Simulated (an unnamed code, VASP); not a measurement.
# Si54N72O (start site: O_i (void)): VASP beside the unnamed code

Aim: how closely do two programs agree when they are given the same cell, functional and k mesh? The cell is taken from a series of runs on this material, whose earlier steps may have relaxed, scaled, displaced or heated it; both programs get it as it stands.

Program: the unnamed code. Level of theory: plane waves, with VASP 6.6.1 beside it; PBEsol. Results are calculated unless marked as measured.

### 1. The structure

The cell holds 127 atoms: 54 Si, 72 N and 1 O. Its edges and angles: a = 13.206 Å, b = 13.206 Å, c = 8.731 Å, α = 90.0°, β = 90.0°, γ = 120.0°. It derives from Si3N4 (Si3N4 (P6_3/m)). Nearest the centre at fractional (0.000, 1.000, 0.667): O127 at 0.98 Å, Si28 at 2.49 Å, N117 at 2.52 Å, N87 at 2.56 Å, N112 at 2.56 Å, N102 at 2.57 Å, N121 at 2.69 Å, Si33 at 2.76 Å. The cell carries charge −1.

### 2. The unnamed code: single point, PBEsol

The unnamed code runs on its PAW soft_1 files.

A single point takes one fixed geometry, so differences don't come from the geometry; what else differs is listed under the comparison.

input.yaml

```yaml
crystal:
  checkpoint: "../qm1_M1.relax.run"
  host: checkpoint
total_charge: -1
basis:
  ecutwfc: 420
  xc_grid: 2
hamiltonian:
  xc: pbesol
  pseudopotentials: { kind: paw, paw: { folder: soft_1 }, xc_functional: pbe }
kpoints:
  mp_grid: { grid: [2, 2, 2], shift: [0.5, 0.5, 0.5] }
magnetization:
  spin_polarized: true
  initial_magnetization: 1
  spin_locking: { lock_magnetization: hard }
scf:
  occupations: { method: fermi_dirac, width: 0.01 }
  max_iter: 100
output:
  forces: true
  eigenvalues: true
  charged_corrections:
    epsilon: [4.29, 4.29, 4.37]
    static_epsilon: [8.29, 8.29, 8.25]
    defect_position: [0.0, 1.0, 0.666667]
  eigenstates: { localisation: true }
  populations: true
  efg: {}
checkpoint:
  read: "../qm1_M1.relax.run"
  write: "../qm1_M1.point.run"
  compress: false
  write_wavefunctions: false
  write_every: 100000
```

The run is started by

```console
> dft run input.yaml --threads 4 --pin off --max-ram 15073MiB --backend cpu --events-out ev --progress --plain --runs-dir out
```

Numbers of over 12 decimals in the logs are rounded to 6 here.

The log of the run:

```text
crystal.checkpoint: the structure is that of <dir>, a `relax` run, at its step 13: its result, under pbesol at a charge of -1 e; 127 atoms read, 0 with a starting moment; crystal.structure_sha256 for this input is
Engine: dft, aarch64-unknown-linux-gnu
Pseudopotentials: kind: paw
Pseudopotential: Si, paw, valence charge 4, recommended cutoff 420 eV (normal), soft_1/Si.paw
Pseudopotential: N, paw, valence charge 5, recommended cutoff 420 eV (normal), soft_1/N.paw
Pseudopotential: O, paw, valence charge 6, recommended cutoff 420 eV (normal), soft_1/O.paw
Functional definition: PBEsol
  exchange = pbesol_x
  correlation = pbesol_c
Crystal: 127 atoms, lattice volume = 1318.628 Å³
Basis set: ecut = 420 eV, 25805 PW (Γ), exchange–correlation on 180×180×120 points (8 copies of the dense FFT grid, shifted against one another)
Bands: 419, of which v1, the nominal top of the filled ones, is band 292 counted from 1 (291 counted from 0)
Symmetry: 1 space group operations
Space group: P1 (ITA 1), of the structure as read, at distance tolerance 1.1e-4 Å
Magnetic group: BNS 1.1 (UNI 1), of the structure as read, at distance tolerance 1.1e-4 Å
k-points: 4 of 8 (time reversal used)
Non-local potential: Si, projectors of the file, l = 0: 2, l = 1: 2, l = 2: 1
Non-local potential: N, projectors of the file, l = 0: 2, l = 1: 2, l = 2: 1
Non-local potential: O, projectors of the file, l = 0: 2, l = 1: 2, l = 2: 1
PAW form: soft (Blöchl's): semilocal exchange-correlation on the pseudo side does not see the compensation charge
PAW frozen core: Si, regenerated for the run's functional, and the local potential with it (the file was generated under x = pbe(κ = 0.804, μ = 0.219515), c = pbe(β = 0.066725))
PAW frozen core: N, regenerated for the run's functional, and the local potential with it (the file was generated under x = pbe(κ = 0.804, μ = 0.219515), c = pbe(β = 0.066725))
PAW frozen core: O, regenerated for the run's functional, and the local potential with it (the file was generated under x = pbe(κ = 0.804, μ = 0.219515), c = pbe(β = 0.066725))
PAW one-centre angular grid: Si, 110 points (default); XC on 64 Gauss nodes
PAW one-centre angular grid: N, 110 points (default); XC on 64 Gauss nodes
PAW one-centre angular grid: O, 110 points (default); XC on 64 Gauss nodes
Initial density: read from a saved state, or passed on in memory by an earlier SCF of this step, an earlier step, the calling program or the single point that the run made first
Stability of the state it starts from, as read at its close in the collinear treatment: not read negative (Ritz values of 1 − χ₀K, real part plus size of imaginary part, from 0.99 to 1.1, by its mixing steps under no symmetry); read among states of the locked total moment alone; its run was given moments
Starting moments: Σ|m| = 1 μB on 127 of 127 sites; this step starts from the density that it was given
Initial wavefunctions: pseudopotential atomic-orbital guess — the wavefunctions supplied were not used: k-point sampling differs
Functional: x = pbesol(κ = 0.804, μ = 0.123457), c = pbesol(β = 0.046)
iter 1 solved again at ethr=1.35e-7 eV; its pass at ethr=3.10e-3 eV (dr2=7.87e-4 eV) is discarded
SCF iter   1: F=—  HF=-61511.586875 eV  |F-HF|=—  |Δ(HF+E_count)|=         —  Δρ=1.60e-5 (↑1.47e-5 ↓1.60e-5)  dr2=6.50e-6  dr2_m=1.76e-7  M=1.000 μB ∫|m|=1.107 μB  β_m=0.30  ethr=1.35e-7  ⟨swp⟩=8.5  Hψ=29353  notcnv=0  defer=4
preconditioner: auto → Resta (q_TF=auto, 2.381 Å⁻¹)  ε∞=4.0  [insulator: Δε(μ)=1.336 eV  Ē_g=14.151 eV  σ=0.010 eV  W_gap=1.00  n_scr=282 (ndim 8)  ℏωp=24.7 eV  f_vac=0.031  D(μ)=0.00/eV (n_scr^D=0)  ε∞_Penn≈4.0]
spin=Collinear: Resta preconditioning applied to the charge; magnetization (m = ρ↑ − ρ↓) channel mixes plain (no charge-response kernel on spin).
SCF iter   2: F=—  HF=-61511.586401 eV  |F-HF|=—  |Δ(HF+E_count)|=   4.74e-4  Δρ=1.07e-5 (↑9.84e-6 ↓1.07e-5)  dr2=2.59e-6  dr2_m=9.80e-8  M=1.000 μB ∫|m|=1.107 μB  β_m=0.54  ethr=1.12e-9  ⟨swp⟩=2.4  Hψ=6322  notcnv=0
SCF iter   3: F=—  HF=-61511.586401 eV  |F-HF|=—  |Δ(HF+E_count)|=   2.95e-7  Δρ=2.52e-6 (↑2.19e-6 ↓2.52e-6)  dr2=1.94e-7  dr2_m=1.03e-8  M=1.000 μB ∫|m|=1.107 μB  β_m=0.61  ethr=4.44e-10  ⟨swp⟩=2.8  Hψ=5690  notcnv=0
SCF iter   4: F=-61511.586401 eV  HF=-61511.586401 eV  |F-HF|=1.26e-8  |Δ(HF+E_count)|=   6.07e-8  Δρ=6.53e-7 (↑6.53e-7 ↓6.51e-7)  dr2=2.71e-8  dr2_m=4.07e-10  M=1.000 μB ∫|m|=1.107 μB  ethr=1.72e-11  ⟨swp⟩=10.1  Hψ=11466  notcnv=0
SCF 1 converged in 4 iterations: F = -61511.586401 eV  dr2 = 2.71e-8
  greatest PAW one-centre occupation: 0.879 electrons in one spin orbital (limit 2), on the O atom at site 126 (counted from 0), in its partial waves of l = 0
SCF converged after 4 iterations
Magnetization: 1.0000 μB (292.0000 up, 291.0000 down)
Absolute magnetization: 1.1081 μB (∫|ρ↑−ρ↓|, with the PAW one-centre terms)
[...]
k-point 3 ↓: bands = [... 288 lower, 8.0326, 8.1497, 8.5020, 9.8383, 12.6968, 12.7942, 12.8216, 12.8834, ... 123 higher]
--- Löwdin populations: 127 sites ---
  site symbol       q [e]    m [muB]
     0     Si      2.6480    -0.0002
     1     Si      2.6484    -0.0000
     2     Si      2.6497     0.0000
     3     Si      2.6544    -0.0003
     4     Si      2.6505    -0.0000
     5     Si      2.6495     0.0000
     6     Si      2.6505    -0.0000
     7     Si      2.6502     0.0001
     8     Si      2.6496     0.0001
     9     Si      2.6476    -0.0003
    10     Si      2.6501    -0.0000
    11     Si      2.6489    -0.0000
    12     Si      2.6492     0.0000
    13     Si      2.6487     0.0005
    14     Si      2.6485    -0.0000
    15     Si      2.6506    -0.0000
    16     Si      2.6479     0.0001
    17     Si      2.6495    -0.0001
    18      N      5.9138    -0.0001
    19      N      5.9121     0.0001
    20      N      5.9137     0.0000
    21      N      5.9117     0.0000
    22      N      5.9101     0.0004
    23      N      5.9140     0.0002
[...]
119      N      5.9052    -0.0000
   120      N      5.8949     0.0011
   121      N      5.9063     0.0003
   122      N      5.9048     0.0000
   123      N      5.9046     0.0006
   124      N      5.9060     0.0006
   125      N      5.9049    -0.0002
   126      O      6.6316     0.6834
  spilling = 0.014127 (of n_electrons = 583.000000)
```

Run time: 8.2 min. Hardware: 4 threads of Arm Neoverse V1, shared host; peak memory 9.9 GiB.

The column dr2 measures how far the density is from self-consistency, as an energy; F and HF (Harris–Foulkes) agree once it is small.

### 3. VASP: single point, PBEsol

The same cell, functional, mesh and smearing now go to VASP, with its own data sets.

Lines of VASP's logs that name or quote its potential files are left out.

INCAR

```
SYSTEM = Si54N72O
PREC = Accurate
ENCUT = 520
EDIFF = 1E-06
NELM = 200
ISMEAR = -1
SIGMA = 0.01
LREAL = Auto
ALGO = Normal
GGA = PS
NELECT = 583
NBANDS = 384
ISPIN = 2
MAGMOM = -0 -0 0 -0 0 0 -0 0 0 -0 0 -0 0 0 -0 -0 0 -0 0 -0 -0 0 -0 -0 -0 -0 0 -0 0 -0 0 0 0 0 -0 0 -0 -0 0 0 -0 -0 -0 -0 0 -0 0 -0 0 0 -0 0 -0 0 -0 0 0 0 0 0 0 0 0 -0 0 0 0 0 0 -0 -0 -0 -0 0 -0 0 0 -0 0 -0 0 0 0 -0 -0 0 -0 0 0 0 0 0.01 0 0.18 0 0 0 0 0 0 0 0.05 -0 0 0 0 0 -0 0 0 0 0 0 0 0 0.01 0 -0 -0 -0 0 0 0 0 0 -0 0.54
LORBIT = 11
LWAVE = .FALSE.
LCHARG = .FALSE.
ISIF = 2
ISYM = 0
NUPDOWN = 1
LASPH = .TRUE.
GGA_COMPAT = .FALSE.
KPAR = 4
```

POSCAR

```
Si54N72O
1.0
   11.4366858822      6.6029736727      0.0000000000
  -11.4366858822      6.6029736727      0.0000000000
    0.0000000000      0.0000000000      8.7307673276
Si N O
54 72 1
Direct
    0.0197840459      0.8066907892      0.2507295112
    0.3527903143      0.4727975608      0.2505755535
[... 1 atom line left out ...]
    0.2125081901      0.0204995395      0.0837473548
[... 4 atom lines left out ...]
    0.8068792830      0.7870116091      0.0837394195
    0.1941299652      0.2151475817      0.2511317730
[... 4 atom lines left out ...]
    0.7875713384      0.9805695497      0.2506370633
[... 2 atom lines left out ...]
    0.9812171401      0.1936723210      0.0837481246
    0.0199482211      0.8087051961      0.5837562460
[... 2 atom lines left out ...]
    0.2149945544      0.0184201543      0.4159456853
[... 4 atom lines left out ...]
    0.8061432662      0.7864734046      0.4175700425
    0.1699071213      0.1887776606      0.5837506945
[... 4 atom lines left out ...]
    0.7900179101      0.9819125031      0.5837528018
[... 2 atom lines left out ...]
    0.9813627496      0.1958518543      0.4151260031
    0.0197888145      0.8066928536      0.9167653079
[... 2 atom lines left out ...]
    0.2150185476      0.0184286667      0.7515481407
[... 4 atom lines left out ...]
    0.8061393908      0.7864702784      0.7499127476
    0.1941306310      0.2151464382      0.9163760604
[... 4 atom lines left out ...]
    0.7875728665      0.9805696177      0.9168692017
[... 2 atom lines left out ...]
    0.9813571426      0.1958504730      0.7523646175
[... 8 atom lines left out ...]
    0.8802389066      0.7899068992      0.2507503280
    0.0902635094      0.8802208071      0.0837525698
[... 4 atom lines left out ...]
    0.7901835242      0.9096949976      0.0837500107
    0.2098867043      0.0907334082      0.2514271306
[... 2 atom lines left out ...]
    0.1204585623      0.2105907562      0.0837538945
[... 4 atom lines left out ...]
    0.9088905189      0.1202929266      0.2498748595
    0.9998596394      0.6676488425      0.5837693238
    0.3232307129      0.3239996728      0.5837766761
    0.6678399542      0.9996343624      0.5837757182
[... 5 atom lines left out ...]
    0.8782595310      0.7862027161      0.5837442829
    0.0927460180      0.8786709769      0.4164255529
[... 4 atom lines left out ...]
    0.7899522092      0.9095768100      0.4171849762
    0.2345133488      0.0963254431      0.5837485337
[... 2 atom lines left out ...]
    0.1239274619      0.2243620376      0.4105428876
[... 4 atom lines left out ...]
    0.9092901156      0.1241012188      0.5837412171
    0.9992217172      0.6664479350      0.9173149126
[... 1 atom line left out ...]
    0.6666801609      0.9993779705      0.9172726821
    0.9987642215      0.3349400117      0.7513577447
    0.3350850445      0.9982081758      0.7540900397
    0.6658984322      0.6657868149      0.7504170206
[... 2 atom lines left out ...]
    0.8802391156      0.7899066255      0.9167340013
    0.0927751230      0.8786818772      0.7510779881
[... 4 atom lines left out ...]
    0.7899527519      0.9095768098      0.7503143721
    0.2098874777      0.0907314309      0.9160719463
[... 2 atom lines left out ...]
    0.1239077806      0.2243289176      0.7569614289
[... 4 atom lines left out ...]
    0.9088824576      0.1203014326      0.9176184363
    0.0519607024      0.0468477036      0.5837100820
```

KPOINTS

```
Points of the shifted mesh
8
Reciprocal
 0.2500000000  0.2500000000  0.2500000000 1
 0.2500000000  0.2500000000  0.7500000000 1
 0.2500000000  0.7500000000  0.2500000000 1
 0.2500000000  0.7500000000  0.7500000000 1
 0.7500000000  0.2500000000  0.2500000000 1
 0.7500000000  0.2500000000  0.7500000000 1
 0.7500000000  0.7500000000  0.2500000000 1
 0.7500000000  0.7500000000  0.7500000000 1
```

Potentials, in the order of the species: Si, N and O (PBE family, release 64).

The run is started by

```console
> mpirun -np 16 vasp_std
```

The log of the run:

```text
[banner, memory and clock lines left out]
running   16 mpi-ranks, on    1 nodes
[...]
|                                                                             |
|           W    W    AA    RRRRR   N    N  II  N    N   GGGG   !!!           |
|           W    W   A  A   R    R  NN   N  II  NN   N  G    G  !!!           |
|           W    W  A    A  R    R  N N  N  II  N N  N  G       !!!           |
|           W WW W  AAAAAA  RRRRR   N  N N  II  N  N N  G  GGG   !            |
|           WW  WW  A    A  R   R   N   NN  II  N   NN  G    G                |
|           W    W  A    A  R    R  N    N  II  N    N   GGGG   !!!           |
|                                                                             |
|     For optimal performance we recommend to set                             |
|       NCORE = 2 up to number-of-cores-per-socket                            |
|     NCORE specifies how many cores store one orbital (NPAR=cpu/NCORE).      |
|     This setting can greatly improve the performance of VASP for DFT.       |
[...]
DAV:   5    -0.122180916010E+04   -0.14840E+00   -0.14816E+00 14968   0.196E+00BRMIX: very serious problems
 the old and the new charge density differ
 old charge density:   582.00000 new  583.00000
BRMIX: very serious problems
 the old and the new charge density differ
 old charge density:   582.00000 new  583.00000
BRMIX: very serious problems
 the old and the new charge density differ
 old charge density:   582.00000 new  583.00000
BRMIX: very serious problems
 the old and the new charge density differ
 old charge density:   582.00000 new  583.00000
    0.868E+01
DAV:   6    -0.108226110504E+04    0.13955E+03   -0.52583E+02 14296   0.311E+01    0.395E+01
DAV:   7    -0.108017787551E+04    0.20832E+01   -0.25855E+01 15440   0.727E+00    0.183E+01
DAV:   8    -0.107924472245E+04    0.93315E+00   -0.18457E+00 14872   0.254E+00    0.644E+00
DAV:   9    -0.107912649015E+04    0.11823E+00   -0.38660E-01 15080   0.124E+00    0.136E+00
[...]
DAV:  17    -0.107917200812E+04   -0.16708E-04   -0.16228E-05 14440   0.623E-03    0.553E-03
DAV:  18    -0.107917201093E+04   -0.28108E-05   -0.27373E-06 11296   0.298E-03    0.344E-03
DAV:  19    -0.107917201152E+04   -0.58745E-06   -0.12764E-06 10168   0.177E-03
   1 F= -.10791720E+04 E0= -.10791720E+04  d E =-.330156E-12  mag=     1.0000
```

Parts of OUTCAR (step 3):

```text
 magnetization (x)
# of ion       s       p       d       tot
------------------------------------------
    1       -0.000  -0.000   0.000  -0.000
    2       -0.000  -0.000   0.000  -0.000
    3        0.000  -0.000   0.000   0.000
    4       -0.000  -0.000   0.000  -0.000
    5        0.000   0.000   0.000   0.000
    6       -0.000  -0.000   0.000  -0.000
[...]
125        0.000   0.000   0.000   0.000
  126       -0.000  -0.000   0.000  -0.000
  127        0.008   0.544   0.000   0.552
--------------------------------------------------
tot          0.012   0.793   0.000   0.806
```

The cell is charged against a uniform background.

The run ends at a pressure of 1.67 GPa, with forces up to 0.12 eV/Å.

### 4. Side by side

Known differences besides the potentials themselves: VASP starts from the moments at which the unnamed code ended; the cutoff is 420 eV in the unnamed code and 520 eV in VASP (PREC = Accurate, projectors in real space); the unnamed code makes its cores anew for this functional, VASP keeps those of its PBE data sets; site moments are counted in spheres of each program's own size. Total energies have different zeros and are not compared.

Both answers:

| quantity | unnamed code | VASP | difference |
| --- | --- | --- | --- |
| total moment, fixed by the input (μB) | 1.00 | 1.00 | 0.00 |
| moment on O127 (μB) | 0.54 | 0.55 | -0.02 |
| moment on N94 (μB) | 0.18 | 0.19 | -0.01 |

The largest component of a force difference here is 121 meV/Å. The cell carries a charge of -1 e against a uniform background, so its pressure also hangs on how the neutralising background is counted, and in a defect's cell a gap may be the spacing between its levels.

### 5. Results

```json
{"difference in moment on O127 (single point, PBEsol)": "-0.016 μB", "r.m.s. force difference (single point, PBEsol)": "9.3 meV/Å"}
```

What this shows: The r.m.s. force difference is 9.3 meV/Å (single point, PBEsol), within the 12 meV/Å picked in this series as the mark of a large difference. Such differences can come from data sets, numerical settings and the points named under the comparisons, not from the functional's error against experiment.

[Lines on the potential files, build, host, timing and source positions are cut from VASP's logs without a mark.]

[Logs are printed without paths, hosts, clocks, repeated set-up lines and the standing remarks that a program may print on its own settings, such as how far it seeks lower states.]

[Hosts, paths, dates, database ids (printed as entryN), source tags and the programs' standing remarks are cut or masked in the printed files.]

[VASP runs that did not converge can be left out without a line of their own.]
